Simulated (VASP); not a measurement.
# BaCoO3 (P6_3/mmc) in VASP: a series of runs

BaCoO3 is run at these levels: PBEsol; tasks: single point.

Everything below comes from runs of VASP 6.6.1. Logs are shortened: lines on timing, memory, paths and dates and some standing lists are left out, and cuts for length are marked.

## (1) The cell of the first run

The structure is hexagonal, space group P6_3/mmc (No. 194). The conventional cell has a = 5.590 Å, b = 5.590 Å, c = 4.820 Å, α = 90.00°, β = 90.00°, γ = 120.00°. Within 3.7 Å of Ba (site symmetry -6m2) lie 12 O at 2.79 to 2.90 Å and 6 Co at 3.45 Å. Co (site symmetry -3m) has 6 O at 2.01 Å and 2 Co at 2.41 Å within 2.7 Å. O (site symmetry mm2) has 2 Co at 2.01 Å and 8 O at 2.79 to 2.90 Å and 4 Ba at 2.79 to 2.90 Å within 3.0 Å.

## (2) Single point, PBEsol, collinear spin, zero start

INCAR reads:

```
SYSTEM = BaCoO3
  PREC = Accurate
  ENCUT = 520
  EDIFF = 1E-6
  ISMEAR = -1
  SIGMA = 0.05
  LREAL = .False.
  LASPH = .True.
  NELM = 150
  ALGO = Normal
  ISIF = 2
  LWAVE = .False.
  LCHARG = .False.
  ISPIN = 2
  MAGMOM = 0 0 0 0 0 0 0 0 0 0
  LORBIT = 11
  NUPDOWN = 0.0
  LMAXMIX = 4
  GGA = PS
  NBANDS = 52
```

KPOINTS reads:

```
Automatic mesh
0
Gamma
  5 5 5
  0 0 0
```

POSCAR reads:

```
BaCoO3
1.0
    5.5900000000      0.0000000000      0.0000000000
   -2.7950000000      4.8410820072      0.0000000000
    0.0000000000      0.0000000000      4.8200000000
Ba Co O
2 2 6
Direct
    0.6666666667      0.3333333333      0.7500000000
    0.3333333333      0.6666666667      0.2500000000
    0.0000000000      0.0000000000      0.5000000000
    0.0000000000      0.0000000000      0.0000000000
    0.6666599999      0.8333300000      0.7500000000
    0.8333300000      0.1666700000      0.2500000000
    0.1666700000      0.3333400001      0.7500000000
    0.3333400001      0.1666700000      0.2500000000
    0.1666700000      0.8333300000      0.7500000000
    0.8333300000      0.6666599999      0.2500000000
```

Potentials or basis: VASP PAW PBE potentials, release 64 (Ba_sv, Co, O).

Launch:

```bash
$ cat potpaw_PBE.64/Ba_sv/POTCAR potpaw_PBE.64/Co/POTCAR potpaw_PBE.64/O/POTCAR > POTCAR
$ mpirun -np 1 vasp_std > vasp.out
```

OUTCAR:

```text
SYSTEM = BaCoO3
   PREC = Accurate
   ENCUT = 520
   EDIFF = 1E-6
   ISMEAR = -1
   LREAL = .False.
   LASPH = .True.
   NELM = 150
   ISIF = 2
   ISPIN = 2
   LORBIT = 11
   NUPDOWN = 0.0
   GGA = PS

 ion  position               nearest neighbor table
   1  0.667  0.333  0.750-   7 2.79   5 2.79   9 2.80   9 2.80   7 2.80   5 2.80   6 2.90   6 2.90
                             8 2.90   8 2.90  10 2.90  10 2.90   3 3.45   4 3.45   3 3.45   4 3.45
   2  0.333  0.667  0.250-  10 2.79   8 2.79   6 2.80   6 2.80  10 2.80   8 2.80   9 2.90   9 2.90
                             5 2.90   5 2.90   7 2.90   7 2.90   3 3.45   4 3.45   3 3.45   4 3.45
   3  0.000  0.000  0.500-   6 2.01   9 2.01   8 2.01   5 2.01   7 2.01  10 2.01   4 2.41   4 2.41
                             1 3.45   2 3.45   1 3.45   2 3.45   1 3.45   2 3.45
   4  0.000  0.000  0.000-   6 2.01   9 2.01   8 2.01   5 2.01   7 2.01  10 2.01   3 2.41   3 2.41
                             1 3.45   2 3.45   1 3.45   2 3.45   1 3.45   2 3.45
   5  0.667  0.833  0.750-   3 2.01   4 2.01   1 2.79   1 2.80   2 2.90   2 2.90
   6  0.833  0.167  0.250-   3 2.01   4 2.01   2 2.80   2 2.80   1 2.90   1 2.90
   7  0.167  0.333  0.750-   3 2.01   4 2.01   1 2.79   1 2.80   2 2.90   2 2.90
   8  0.333  0.167  0.250-   3 2.01   4 2.01   2 2.79   2 2.80   1 2.90   1 2.90
   9  0.167  0.833  0.750-   3 2.01   4 2.01   1 2.80   1 2.80   2 2.90   2 2.90
  10  0.833  0.667  0.250-   3 2.01   4 2.01   2 2.79   2 2.80   1 2.90   1 2.90

  LATTYP: Found a hexagonal cell.
 ALAT       =     5.5900000000
 C/A-ratio  =     0.8622540250

  Lattice vectors:

 A1 = (   5.5900000000,   0.0000000000,   0.0000000000)
 A2 = (  -2.7950000000,   4.8410820072,   0.0000000000)
 A3 = (   0.0000000000,   0.0000000000,   4.8200000000)

Analysis of symmetry for initial positions (statically):
=====================================================================
 Subroutine PRICEL returns:
 Original cell was already a primitive cell.

 Routine SETGRP: Setting up the symmetry group for a
 hexagonal supercell.

 Subroutine GETGRP returns: Found 24 space group operations
 (whereof 12 operations were pure point group operations)
 out of a pool of 24 trial point group operations.

The static configuration has the point symmetry D_3d.
 The point group associated with its full space group is D_6h.

Analysis of symmetry for dynamics (positions and initial velocities):
=====================================================================
 Subroutine PRICEL returns:
 Original cell was already a primitive cell.

 Routine SETGRP: Setting up the symmetry group for a
 hexagonal supercell.

 Subroutine GETGRP returns: Found 24 space group operations
 (whereof 12 operations were pure point group operations)
 out of a pool of 24 trial point group operations.

The dynamic configuration has the point symmetry D_3d.
 The point group associated with its full space group is D_6h.

Analysis of structural, dynamic, and magnetic symmetry:
=====================================================================
 Subroutine PRICEL returns:
 Original cell was already a primitive cell.

 Routine SETGRP: Setting up the symmetry group for a
 hexagonal supercell.

 Subroutine GETGRP returns: Found 24 space group operations
 (whereof 12 operations were pure point group operations)
 out of a pool of 24 trial point group operations.

The overall configuration has the point symmetry D_3d.
 The point group associated with its full space group is D_6h.

 Subroutine INISYM returns: Found 24 space group operations
 (whereof 12 operations are pure point group operations),
 and found     1 'primitive' translations

----------------------------------------------------------------------------------------

                                     Primitive cell

  volume of cell :     130.4371

  direct lattice vectors                    reciprocal lattice vectors
     5.590000000  0.000000000  0.000000000     0.178890877  0.103282696  0.000000000
    -2.795000000  4.841082007  0.000000000     0.000000000  0.206565391  0.000000000
     0.000000000  0.000000000  4.820000000     0.000000000  0.000000000  0.207468880

  length of vectors
     5.590000000  5.590000000  4.820000000     0.206565391  0.206565391  0.207468880

  position of ions in fractional coordinates (direct lattice)
     0.666666667  0.333333333  0.750000000
     0.333333333  0.666666667  0.250000000
     0.000000000  0.000000000  0.500000000
     0.000000000  0.000000000  0.000000000
     0.666660000  0.833330000  0.750000000
     0.833330000  0.166670000  0.250000000
     0.166670000  0.333340000  0.750000000
     0.333340000  0.166670000  0.250000000
     0.166670000  0.833330000  0.750000000
     0.833330000  0.666660000  0.250000000

  ion indices of the primitive-cell ions
   primitive index   ion index
                 1           1
                 2           2
                 3           3
                 4           4
                 5           5
                 6           6
                 7           7
                 8           8
                 9           9
[... 34 lines left out ...]
  0.400000  0.200000  0.000000      6.000000
  0.000000  0.000000  0.200000      2.000000
  0.200000 -0.000000  0.200000     12.000000
  0.400000 -0.000000  0.200000     12.000000
  0.200000  0.200000  0.200000     12.000000
  0.400000  0.200000  0.200000     12.000000
  0.000000  0.000000  0.400000      2.000000
  0.200000 -0.000000  0.400000     12.000000
  0.400000 -0.000000  0.400000     12.000000
  0.200000  0.200000  0.400000     12.000000
  0.400000  0.200000  0.400000     12.000000
   k-points           NKPTS =     15   k-points in BZ     NKDIM =     15   number of bands    NBANDS=     52
   number of dos      NEDOS =    301   number of ions     NIONS =     10
   total plane-waves  NPLWV =  63504
   dimension x,y,z NGX =    42 NGY =   42 NGZ =   36
   dimension x,y,z NGXF=    84 NGYF=   84 NGZF=   72
   ions per type =               2   2   6
   NGX,Y,Z   is equivalent  to a cutoff of  12.49, 12.49, 12.42 a.u.
   NGXF,Y,Z  is equivalent  to a cutoff of  24.98, 24.98, 24.83 a.u.
 SYSTEM =  BaCoO3
   PREC   = accura    normal or accurate (medium, high low for compatibility)
   ISTART =      0    job   : 0-new  1-cont  2-samecut
   ICHARG =      2    charge: 1-file 2-atom 10-const
   ISPIN  =      2    spin polarized calculation?
   LNONCOLLINEAR =      F non collinear calculations
   LSORBIT =      F    spin-orbit coupling
   LASPH  =      T    aspherical Exc in radial PAW
   ENCUT  =  520.0 eV  38.22 Ry    6.18 a.u.  10.39 10.39  8.96*2*pi/ulx,y,z
   NELM   =    150;   NELMIN=  2; NELMDL= -5     # of ELM steps
   EDIFF  = 0.1E-05   stopping-criterion for ELM
   LREAL  =      F    real-space projection
   EDIFFG = 0.1E-04   stopping-criterion for IOM
   NSW    =      0    number of steps for IOM
   IBRION =     -1    ionic relax: 0-MD 1-quasi-New 2-CG
   NFREE  =      0    steps in history (QN), initial steepest desc. (CG)
   ISIF   =      2    stress and relaxation
   ISYM   =      2    0-nonsym 1-usesym 2-fastsym
   POTIM  = 0.5000    time-step for ionic-motion
   TEBEG  =    0.0;   TEEND  =   0.0 temperature during run
   PSTRESS=    0.0 pullay stress
   NELECT =      74.0000    total number of electrons
   NUPDOWN=       0.0000    fix difference up-down
   EMIN   =  10.00;   EMAX   =-10.00  energy-range for DOS
   EFERMI =   0.00;   METHOD = LEGACY
   ISMEAR =    -1;   SIGMA  =   0.05  broadening in eV -4-tet -1-fermi 0-gaus
   EFERMI_NEDOS =   21; number of points for ismear=-14 and -15
   IALGO  =     38    algorithm
   IMIX   =      4    mixing-type and parameters
     AMIX     =   0.40;   BMIX     =  1.00
     AMIX_MAG =   1.60;   BMIX_MAG =  1.00
  volume/ion in A,a.u.               =      13.04        88.02
  Fermi-wavevector in a.u.,A,eV,Ry     =   1.355247  2.561045 24.989728  1.836693
  Thomas-Fermi vector in A             =   2.482350
   LORBIT       =     11    0 simple, 1 ext, 2 COOP (PROOUT), +10 PAW based schemes
   GGA     = PS    functional components
   LHFCALC =     F    Hartree Fock is set to
   AEXX    =    0.0000 exact exchange contribution
   IVDW    =     0    specifies the selected vdW correction
   LEPSILON=     F    determine dielectric tensor
   LRPA    =     F    only Hartree local field effects (RPA)
 spin polarized calculation
  energy-cutoff  :      520.00
  volume of cell :      130.44
 maximum number of plane-waves:      3540
 NGX is ok and might be reduce to    42
   NGX = 21   NGY = 21   NGZ = 17

 number of electron      73.9999979 magnetization       0.0000000

 number of electron      73.9999979 magnetization      -0.0000000

 Free energy of the ion-electron system (eV)
  ---------------------------------------------------
  ext. energy  EPLUGINS =         0.00000000
  ---------------------------------------------------
  free energy    TOTEN  =       -67.85934960 eV

  energy without entropy =      -67.77212587  energy(sigma->0) =      -67.81573773

 E-fermi :   3.1561     XC(G=0): -11.2766

 val. band max:        3.1339405567   @ k =   0.0000   0.0000   0.2000
 cond. band min:       3.1635114752   @ k =   0.4000   0.2000   0.2000
 fundamental gap:      0.0295709185
 Fermi energy:         3.1560760657

 spin component 1

 k-point     1 :       0.0000    0.0000    0.0000
  band No.  band energies     occupation
      1     -21.9923      1.00000
      2     -21.7538      1.00000
      3     -14.4598      1.00000
      4     -13.6483      1.00000
      5     -13.5313      1.00000
      6     -13.5313      1.00000
[... 769 lines left out ...]
     48      11.3289      0.00000
     49      11.8347      0.00000
 Fermi energy:         3.1560932127

 spin component 2

 k-point     1 :       0.0000    0.0000    0.0000
  band No.  band energies     occupation
      1     -21.9922      1.00000
      2     -21.7538      1.00000
      3     -14.4598      1.00000
      4     -13.6484      1.00000
      5     -13.5313      1.00000
      6     -13.5313      1.00000
[... 769 lines left out ...]
     48      11.3289      0.00000
     49      11.8347      0.00000
 [bands above 49 left out]

------------------------ aborting loop because EDIFF is reached ----------------------------------------

  FORCE on cell =-STRESS in cart. coord.  units (eV):
  Direction    XX          YY          ZZ          XY          YZ          ZX
  --------------------------------------------------------------------------------------
  -------------------------------------------------------------------------------------
  Total       -9.7266591     -9.7266591    -11.9348519      0.0000000     -0.0000000      0.0000000
  in kB     -119.4738865   -119.4738865   -146.5974210      0.0000000     -0.0000000      0.0000000
  external PRESSURE =    -128.5150647 kB  Pullay stress =       0.0000000 kB

 VOLUME and BASIS-vectors are now :
 -----------------------------------------------------------------------------
  energy-cutoff  :      520.00
  volume of cell :      130.44
      direct lattice vectors                 reciprocal lattice vectors
     5.590000000  0.000000000  0.000000000     0.178890877  0.103282696  0.000000000
    -2.795000000  4.841082007  0.000000000     0.000000000  0.206565391  0.000000000
     0.000000000  0.000000000  4.820000000     0.000000000  0.000000000  0.207468880

 POSITION                                       TOTAL-FORCE (eV/Angst)
 -----------------------------------------------------------------------------------
      2.79500      1.61369      3.61500        -0.000000     -0.000000     -0.000000
     -0.00000      3.22739      1.20500        -0.000000     -0.000000     -0.000000
      0.00000      0.00000      2.41000        -0.000000     -0.000000     -0.000000
      0.00000      0.00000      0.00000        -0.000000     -0.000000     -0.000000
      1.39747      4.03422      3.61500         2.589955      1.495311     -0.000000
      4.19247      0.80686      1.20500         2.589955     -1.495311      0.000000
     -0.00000      1.61373      3.61500        -0.000000     -2.990623      0.000000
      1.39753      0.80686      1.20500        -2.589955     -1.495311     -0.000000
     -1.39747      4.03422      3.61500        -2.589955      1.495311      0.000000
      2.79500      3.22736      1.20500         0.000000      2.990623      0.000000
 -----------------------------------------------------------------------------------
    total drift:                               -0.000000      0.000000      0.000000

  FREE ENERGIE OF THE ION-ELECTRON SYSTEM (eV)
  ---------------------------------------------------
  free  energy   TOTEN  =       -67.8593495981 eV

  energy  without entropy=      -67.7721258659  energy(sigma->0) =      -67.81573773

 total charge

# of ion       s       p       d       tot
------------------------------------------
    1        1.999   5.620   0.285   7.904
    2        1.999   5.620   0.285   7.904
    3        0.394   0.575   7.134   8.102
    4        0.394   0.575   7.134   8.102
    5        1.575   3.299   0.000   4.874
    6        1.575   3.299   0.000   4.874
    7        1.575   3.299   0.000   4.874
    8        1.575   3.299   0.000   4.874
    9        1.575   3.299   0.000   4.874
   10        1.575   3.299   0.000   4.874
--------------------------------------------------
tot         14.232  32.184  14.838  61.253

 magnetization (x)

# of ion       s       p       d       tot
------------------------------------------
    1       -0.000  -0.000   0.000  -0.000
    2       -0.000  -0.000   0.000  -0.000
    3        0.000  -0.000   0.000   0.000
    4        0.000  -0.000   0.000   0.000
    5       -0.000  -0.000   0.000  -0.000
    6       -0.000  -0.000   0.000  -0.000
    7       -0.000  -0.000   0.000  -0.000
    8       -0.000  -0.000   0.000  -0.000
    9       -0.000  -0.000   0.000  -0.000
   10       -0.000  -0.000   0.000  -0.000
--------------------------------------------------
tot         -0.000  -0.000   0.000   0.000
```

It took 5.6 min on 1 thread of Intel Xeon 8481C, shared host; peak memory 0.38 GiB.

Results:

```yaml
Free_energy: -67.8593 eV
Pressure: -12.9 GPa
Largest_force: 2.991 eV/Å
Net_moment: 0.00 μB per cell
Valence_electrons_inside_the_program's_atomic_spheres: Ba 7.90; Co 8.10; O 4.87
```

Forces on the atoms (eV/Å):
```
Ba   0.000  0.000  0.000
Ba   0.000  0.000  0.000
Co   0.000  0.000  0.000
Co   0.000  0.000  0.000
O    2.590  1.495  0.000
O    2.590 -1.495  0.000
O    0.000 -2.991  0.000
O   -2.590 -1.495  0.000
O   -2.590  1.495  0.000
O    0.000  2.991  0.000
```

Stress tensor (GPa, compression positive):
```
-11.95   0.00   0.00
  0.00 -11.95   0.00
  0.00   0.00 -14.66
```

Caveat: the cell stands under tension; the PAW data sets were made with another functional, which shifts forces and pressure a little; spin-orbit coupling is left out, which moves the levels of the heavy elements; the total moment is fixed, so each spin has its own Fermi level.

## (3) Single point, PBEsol, collinear spin, ferromagnetic start

INCAR reads:

```
PREC = Accurate ; ENCUT = 520
EDIFF = 1E-7 ; ISMEAR = -1
SIGMA = 0.05 ; LREAL = False
LASPH = True ; NELM = 150
ALGO = Normal ; ISIF = 2
LWAVE = False ; LCHARG = True
ISPIN = 2 ; MAGMOM = 0 0 0.5 0.5 0 0 0 0 0 0
LORBIT = 11 ; NUPDOWN = 1.0
LMAXMIX = 4 ; GGA = PS
LELF = True ; LVHAR = True
NBANDS = 52
```

KPOINTS reads:

```
Automatic mesh
0
Gamma
  5 5 5
```

POSCAR is that of step 2.

Potentials or basis: VASP PAW PBE potentials, release 64 (Ba_sv, Co, O).

Launch:

```bash
$ cat potpaw_PBE.64/Ba_sv/POTCAR potpaw_PBE.64/Co/POTCAR potpaw_PBE.64/O/POTCAR > POTCAR
$ mpirun -np 1 vasp_std > vasp.out
```

Wall time 6.4 min (1 thread of Intel Xeon 8481C, shared host); peak memory 0.39 GiB.

Results (log left out):

* Free energy: -67.9264 eV
* Pressure: -12.6 GPa
* Largest force: 3.043 eV/Å
* Net moment: 1.00 μB per cell
* Site moments: Ba +0.00; Co +0.48; O +0.00 μB
* Valence electrons inside the program's atomic spheres: Ba 7.91; Co 8.10; O 4.87

Forces in eV/Å, atoms in the order of the input:
```
Ba   0.000  0.000  0.000
Ba   0.000  0.000  0.000
Co   0.000  0.000  0.000
Co   0.000  0.000  0.000
O    2.635  1.521  0.000
O    2.635 -1.521  0.000
O    0.000 -3.043  0.000
O   -2.635 -1.521  0.000
O   -2.635  1.521  0.000
O    0.000  3.043  0.000
```

Stress tensor (GPa, compression positive):
```
-12.33   0.00   0.00
  0.00 -12.33   0.00
  0.00   0.00 -13.26
```

Caveat: the cell stands under tension; the PAW data sets were made with another functional, which shifts forces and pressure a little; spin-orbit coupling is left out, which moves the levels of the heavy elements; the total moment is fixed, so each spin has its own Fermi level and the state may be an excited one.

(Continued in part 2 of 2.)
